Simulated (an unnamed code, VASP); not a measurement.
# SnO2: VASP beside the unnamed code, part 2 of 2

Aim: how closely do two programs agree when they are given the same cell, functional and k mesh? The cell is taken from a series of runs on this material, whose earlier steps may have relaxed, scaled, displaced or heated it; both programs get it as it stands.

VASP 6.6.1 and the unnamed code.

So far: The starting structure; the unnamed code: single point, LDA, spin-orbit coupling.

### Step 3. VASP: single point, LDA, spin-orbit coupling

Level of this step: LDA, spin-orbit coupling; plane waves and PAW (Sn_d, O) (VASP).

The same cell, functional (in two slightly different forms), mesh and smearing now go to VASP, with its own data sets.

Lines of VASP's logs that name or quote its potential files are left out.

File INCAR:

```
SYSTEM = SnO2
PREC = Accurate
ENCUT = 520
EDIFF = 1E-06
NELM = 200
ISMEAR = -1
SIGMA = 0.02
LREAL = .FALSE.
ALGO = Normal
GGA = PW92
LNONCOLLINEAR = .TRUE.
MAGMOM = 0 0 0 0 0 0 0 0 0 0 0 0 0 0 0 0 0 0 0 0 0 0 0 0 0 0 0 0 0 0 0 0 0 0 0 0
NBANDS = 128
GGA_COMPAT = .FALSE.
LASPH = .TRUE.
LSORBIT = .TRUE.
LORBIT = 11
LWAVE = .FALSE.
LCHARG = .FALSE.
ISIF = 2
EFERMI = MIDGAP
KPAR = 2
```

File POSCAR:

```
SnO2
1.0
    4.7351461700      0.0000000000      0.0000000000
    0.0000000000      5.7509122300      0.0000000000
    0.0000000000      0.0000000000      5.2471142500
Sn O
4 8
Direct
    0.5000000000      0.6654477500      0.7500000000
    0.0000000000      0.8345522500      0.2500000000
    0.5000000000      0.3345522500      0.2500000000
    0.0000000000      0.1654477500      0.7500000000
    0.7303050400      0.6071234700      0.0786035800
    0.2303050400      0.8928765300      0.9213964200
    0.7696949600      0.8928765300      0.5786035800
    0.2696949600      0.6071234700      0.4213964200
    0.7303050400      0.3928765300      0.5786035800
    0.2303050400      0.1071234700      0.4213964200
    0.7696949600      0.1071234700      0.0786035800
    0.2696949600      0.3928765300      0.9213964200
```

File KPOINTS:

```
Automatic mesh
0
Gamma
4 4 4
0 0 0
```

Potentials, in the order of the species: Sn_d and O (LDA family, release 64).

Command:

```
$ mpirun -np 2 vasp_ncl
```

Numbers of over 12 decimals in the logs are rounded to 6 here.

Log:

```text
[banner, memory and clock lines left out]
running    2 mpi-ranks, on    1 nodes
 distrk:  each k-point on    1 cores,    2 groups
 distr:  one band on    1 cores,    1 groups

 POSCAR found type information on POSCAR SnO
 POSCAR found :  2 types and      12 ions
|                                                                             |
|               ----> ADVICE to this user running VASP <----                  |
|                                                                             |
|     You enforced a specific xc type in the INCAR file but a different       |
|     [... a line on the potential file left out ...]
|     I HOPE YOU KNOW WHAT YOU ARE DOING!                                     |
|                                                                             |

 LDA part: xc-table for (Slater(with rela. corr.)+PW92), standard interpolation
 POSCAR, INCAR and KPOINTS ok, starting setup
 FFT: planning ... GRIDC
 FFT: planning ... GRID_SOFT
 FFT: planning ... GRID
 WAVECAR not read
 entering main loop
       N       E                     dE             d eps       ncg     rms          rms(c)
DAV:   1     0.189416575068E+04    0.18942E+04   -0.43329E+04  7752   0.260E+03
DAV:   2     0.395772094710E+03   -0.14984E+04   -0.14056E+04  6952   0.830E+02
DAV:   3    -0.453850075425E+02   -0.44116E+03   -0.41915E+03  7440   0.316E+02
DAV:   4    -0.946411507309E+02   -0.49256E+02   -0.48112E+02  8216   0.118E+02
DAV:   5    -0.967406439140E+02   -0.20995E+01   -0.20775E+01  8160   0.240E+01    0.218E+01
DAV:   6    -0.845907979002E+02    0.12150E+02   -0.40146E+01 11128   0.732E+01    0.825E+00
DAV:   7    -0.847815462674E+02   -0.19075E+00   -0.53490E+00  7704   0.992E+00    0.463E+00
DAV:   8    -0.846444876842E+02    0.13706E+00   -0.75468E-01  9488   0.618E+00    0.150E+00
DAV:   9    -0.846025751756E+02    0.41913E-01   -0.10933E-01  9984   0.353E+00    0.457E-01
DAV:  10    -0.846022370131E+02    0.33816E-03   -0.27481E-02 10688   0.117E+00    0.199E-01
DAV:  11    -0.846020716855E+02    0.16533E-03   -0.71072E-03  9456   0.705E-01    0.609E-02
DAV:  12    -0.846020277979E+02    0.43888E-04   -0.53951E-04  9264   0.245E-01    0.113E-02
DAV:  13    -0.846020379037E+02   -0.10106E-04   -0.95967E-05  9344   0.559E-02    0.129E-02
DAV:  14    -0.846020364829E+02    0.14209E-05   -0.69873E-06  8728   0.228E-02    0.441E-03
DAV:  15    -0.846020365615E+02   -0.78642E-07   -0.11173E-06  4880   0.606E-03
   1 F= -.84602037E+02 E0= -.84602037E+02  d E =-.143485E-14  mag=    -0.0000    -0.0000    -0.0000
```

OUTCAR, selected parts (step 3):

```text
ion  position               nearest neighbor table
   1  0.500  0.665  0.750-   6 2.04   7 2.04   5 2.07   8 2.07   9 2.11  12 2.11   3 3.24   3 3.24
                             2 3.67   2 3.67   2 3.67   2 3.67   4 3.72   4 3.72   4 3.72   4 3.72
   2  0.000  0.835  0.250-   5 2.04   8 2.04   7 2.07   6 2.07  10 2.11  11 2.11   4 3.24   4 3.24
                             1 3.67   1 3.67   1 3.67   1 3.67   3 3.72   3 3.72   3 3.72   3 3.72
   3  0.500  0.335  0.250-  10 2.04  11 2.04   9 2.07  12 2.07   5 2.11   8 2.11   1 3.24   1 3.24
                             4 3.67   4 3.67   4 3.67   4 3.67   2 3.72   2 3.72   2 3.72   2 3.72
   4  0.000  0.165  0.750-   9 2.04  12 2.04  11 2.07  10 2.07   6 2.11   7 2.11   2 3.24   2 3.24
                             3 3.67   3 3.67   3 3.67   3 3.67   1 3.72   1 3.72   1 3.72   1 3.72
   5  0.730  0.607  0.079-   2 2.04   1 2.07   3 2.11
   6  0.230  0.893  0.921-   1 2.04   2 2.07   4 2.11
   7  0.770  0.893  0.579-   1 2.04   2 2.07   4 2.11
   8  0.270  0.607  0.421-   2 2.04   1 2.07   3 2.11
   9  0.730  0.393  0.579-   4 2.04   3 2.07   1 2.11
  10  0.230  0.107  0.421-   3 2.04   4 2.07   2 2.11
  11  0.770  0.107  0.079-   3 2.04   4 2.07   2 2.11
  12  0.270  0.393  0.921-   4 2.04   3 2.07   1 2.11

  LATTYP: Found a simple orthorhombic cell.
 ALAT       =     4.7351461700
 B/A-ratio  =     1.1081208608
 C/A-ratio  =     1.2145163050

 Subroutine GETGRP returns: Found  8 space group operations
 (whereof  2 operations were pure point group operations)

The static configuration has the point symmetry S_2 .
 The point group associated with its full space group is D_2h.

 Found     27 irreducible k-points:

   k-points           NKPTS =     27   k-points in BZ     NKDIM =     27   number of bands    NBANDS=    128

   dimension x,y,z NGX =    36 NGY =   48 NGZ =   40
   dimension x,y,z NGXF=    72 NGYF=   96 NGZF=   80

   ENCUT  =  520.0 eV  38.22 Ry    6.18 a.u.   8.80 10.69  9.76*2*pi/ulx,y,z

   NELECT =     104.0000    total number of electrons

 k-points in reciprocal lattice and weights: Automatic mesh
   0.00000000  0.00000000  0.00000000       0.016
   0.25000000  0.00000000  0.00000000       0.031
   0.50000000  0.00000000  0.00000000       0.016
   0.00000000  0.25000000  0.00000000       0.031
   0.25000000  0.25000000  0.00000000       0.062
   0.50000000  0.25000000  0.00000000       0.031
   0.00000000  0.50000000  0.00000000       0.016
   0.25000000  0.50000000  0.00000000       0.031
   0.50000000  0.50000000  0.00000000       0.016
[...]
0.25000000  0.50000000  0.50000000       0.031
   0.50000000  0.50000000  0.50000000       0.016

 average (electrostatic) potential at core
       1 -99.2447       2 -99.2447       3 -99.2447       4 -99.2447       5 -68.9405
       6 -68.9405       7 -68.9405       8 -68.9405       9 -68.9405      10 -68.9405
      11 -68.9405      12 -68.9405

 E-fermi :   6.1874

 k-point     1 :       0.0000    0.0000    0.0000
  band No.  band energies     occupation
    ...
    100       5.4032      1.00000
    101       5.4324      1.00000
    102       5.4324      1.00000
    103       5.5468      1.00000
    104       5.5468      1.00000
    105       6.8280      0.00000
    106       6.8280      0.00000
    107      11.5547      0.00000
    108      11.5547      0.00000
    109      11.6110      0.00000
    ...

 k-point     2 :       0.2500    0.0000    0.0000
  band No.  band energies     occupation
    ...
    100       5.1484      1.00000
    101       5.5024      1.00000
    102       5.5024      1.00000
    103       5.5188      1.00000
    104       5.5188      1.00000
    105       8.1781      0.00000
    106       8.1781      0.00000
    107      10.6737      0.00000
    108      10.6737      0.00000
    109      11.3522      0.00000
    ...

 k-point     3 :       0.5000    0.0000    0.0000
  band No.  band energies     occupation
    ...
    100       5.2852      1.00000
    101       5.5144      1.00000
    102       5.5144      1.00000
    103       5.5144      1.00000
    104       5.5144      1.00000
    105       9.9724      0.00000
    106       9.9724      0.00000
    107       9.9724      0.00000
    108       9.9724      0.00000
    109      10.6501      0.00000
    ...

  Total       -3.6048856     -3.5401349     -3.6214376      0.0000000      0.0000000      0.0000000
  in kB      -40.4214065    -39.6953595    -40.6070036      0.0000000      0.0000000      0.0000000
  external PRESSURE =     -40.2412565 kB  Pullay stress =       0.0000000 kB

  energy-cutoff  :      520.00
  volume of cell :      142.89
      direct lattice vectors                 reciprocal lattice vectors
     4.735146170  0.000000000  0.000000000     0.211186722  0.000000000  0.000000000
     0.000000000  5.750912230  0.000000000     0.000000000  0.173885457  0.000000000
     0.000000000  0.000000000  5.247114250     0.000000000  0.000000000  0.190580946

 POSITION                                       TOTAL-FORCE (eV/Angst)
 -----------------------------------------------------------------------------------
      2.36757      3.82693      3.93534         0.000000     -0.030381      0.000000
      0.00000      4.79944      1.31178         0.000000      0.030381      0.000000
      2.36757      1.92398      1.31178         0.000000      0.030381      0.000000
      0.00000      0.95148      3.93534         0.000000     -0.030381      0.000000
      3.45810      3.49151      0.41244        -0.063511     -0.032935     -0.016544
      1.09053      5.13485      4.83467        -0.063511      0.032935      0.016544
      3.64462      5.13485      3.03600         0.063511      0.032935     -0.016544
      1.27705      3.49151      2.21112         0.063511     -0.032935      0.016544
      3.45810      2.25940      3.03600        -0.063511      0.032935     -0.016544
      1.09053      0.61606      2.21112        -0.063511     -0.032935      0.016544
      3.64462      0.61606      0.41244         0.063511     -0.032935     -0.016544
      1.27705      2.25940      4.83467         0.063511      0.032935      0.016544
 -----------------------------------------------------------------------------------
    total drift:                                0.000000      0.000000     -0.000000

  FREE ENERGIE OF THE ION-ELECTRON SYSTEM (eV)
  ---------------------------------------------------
  free  energy   TOTEN  =       -84.6020365615 eV

  energy  without entropy=      -84.6020365615  energy(sigma->0) =      -84.60203656

 Spin-Orbit-Coupling matrix elements
 Ion:    1  E_soc:     -0.0773139
 Ion:    2  E_soc:     -0.0773139
 Ion:    3  E_soc:     -0.0773139
 Ion:    4  E_soc:     -0.0773139
 Ion:    5  E_soc:     -0.0003673
 Ion:    6  E_soc:     -0.0003673
 Ion:    7  E_soc:     -0.0003673
 Ion:    8  E_soc:     -0.0003673
 Ion:    9  E_soc:     -0.0003673
 Ion:   10  E_soc:     -0.0003673
 Ion:   11  E_soc:     -0.0003673
 Ion:   12  E_soc:     -0.0003673

 total charge
# of ion       s       p       d       tot
------------------------------------------
    1        0.894   1.096  10.362  12.352
    2        0.894   1.096  10.362  12.352
    3        0.894   1.096  10.362  12.352
    4        0.894   1.096  10.362  12.352
    5        1.550   3.478   0.000   5.028
    6        1.550   3.478   0.000   5.028
    7        1.550   3.478   0.000   5.028
    8        1.550   3.478   0.000   5.028
    9        1.550   3.478   0.000   5.028
   10        1.550   3.478   0.000   5.028
   11        1.550   3.478   0.000   5.028
   12        1.550   3.478   0.000   5.028
--------------------------------------------------
tot         15.975  32.212  41.449  89.636

 magnetization (x)
# of ion       s       p       d       tot
------------------------------------------
    1        0.000   0.000   0.000   0.000
    2        0.000   0.000   0.000   0.000
    3        0.000   0.000   0.000   0.000
    4        0.000   0.000   0.000   0.000
    5       -0.000   0.000   0.000   0.000
    6       -0.000   0.000   0.000   0.000
    7        0.000  -0.000   0.000  -0.000
    8        0.000  -0.000   0.000  -0.000
    9        0.000  -0.000   0.000  -0.000
   10        0.000  -0.000   0.000  -0.000
   11       -0.000   0.000   0.000   0.000
   12       -0.000   0.000   0.000   0.000
--------------------------------------------------
tot         -0.000   0.000   0.000  -0.000

 magnetization (y)
# of ion       s       p       d       tot
------------------------------------------
    1       -0.000  -0.000   0.000  -0.000
    2        0.000   0.000  -0.000   0.000
    3       -0.000  -0.000   0.000  -0.000
    4        0.000   0.000  -0.000   0.000
    5        0.000   0.000   0.000   0.000
    6       -0.000  -0.000   0.000  -0.000
    7       -0.000  -0.000   0.000  -0.000
    8        0.000   0.000   0.000   0.000
    9        0.000   0.000   0.000   0.000
   10       -0.000  -0.000   0.000  -0.000
   11       -0.000  -0.000   0.000  -0.000
   12        0.000   0.000   0.000   0.000
--------------------------------------------------
tot          0.000   0.000   0.000   0.000

 magnetization (z)
# of ion       s       p       d       tot
------------------------------------------
    1        0.000   0.000   0.000   0.000
    2        0.000   0.000   0.000   0.000
    3        0.000   0.000   0.000   0.000
    4        0.000   0.000   0.000   0.000
    5       -0.000  -0.000   0.000  -0.000
    6        0.000   0.000   0.000   0.000
    7       -0.000  -0.000   0.000  -0.000
    8        0.000   0.000   0.000   0.000
    9        0.000   0.000   0.000   0.000
   10       -0.000  -0.000   0.000  -0.000
   11        0.000   0.000   0.000   0.000
   12       -0.000  -0.000   0.000  -0.000
--------------------------------------------------
tot          0.000  -0.000   0.000  -0.000

[... 3 further parts left out ...]
```

The run ends at a pressure of -4.02 GPa, with forces up to 0.073 eV/Å.

### Step 4. Comparison

Known differences besides the potentials themselves: spin-orbit coupling enters by fully relativistic files in the unnamed code and inside the spheres in VASP; the cutoff is 420 eV in the unnamed code and 520 eV in VASP; VASP's log shows a relativistic correction to its local exchange, the unnamed code's none. Total energies have different zeros and are not compared.

The two programs side by side:

```csv
quantity,unnamed code,VASP,difference
gap on the k mesh (eV),1.250,1.281,-0.031
```

A gap on the mesh is an upper bound, since the band edges may lie between its points.

### Step 5. What came out

| Item | Value |
| --- | --- |
| difference in gap on the k mesh (single point, LDA, spin-orbit coupling) | -0.031 eV |

What this shows: The difference in gap on the k mesh is -0.031 eV (single point, LDA, spin-orbit coupling), within the 0.08 eV picked in this series as the mark of a large difference. Such differences can come from data sets, numerical settings and the points named under the comparisons, not from the functional's error against experiment.

[Lines on the potential files, build, host, timing and source positions are cut from VASP's logs without a mark.]

[Logs are printed without paths, hosts, clocks, repeated set-up lines and the standing remarks that a program may print on its own settings, such as how far it seeks lower states.]

[Hosts, paths, dates, database ids (printed as entryN), source tags and the programs' standing remarks are cut or masked in the printed files.]

[VASP runs that did not converge can be left out without a line of their own.]
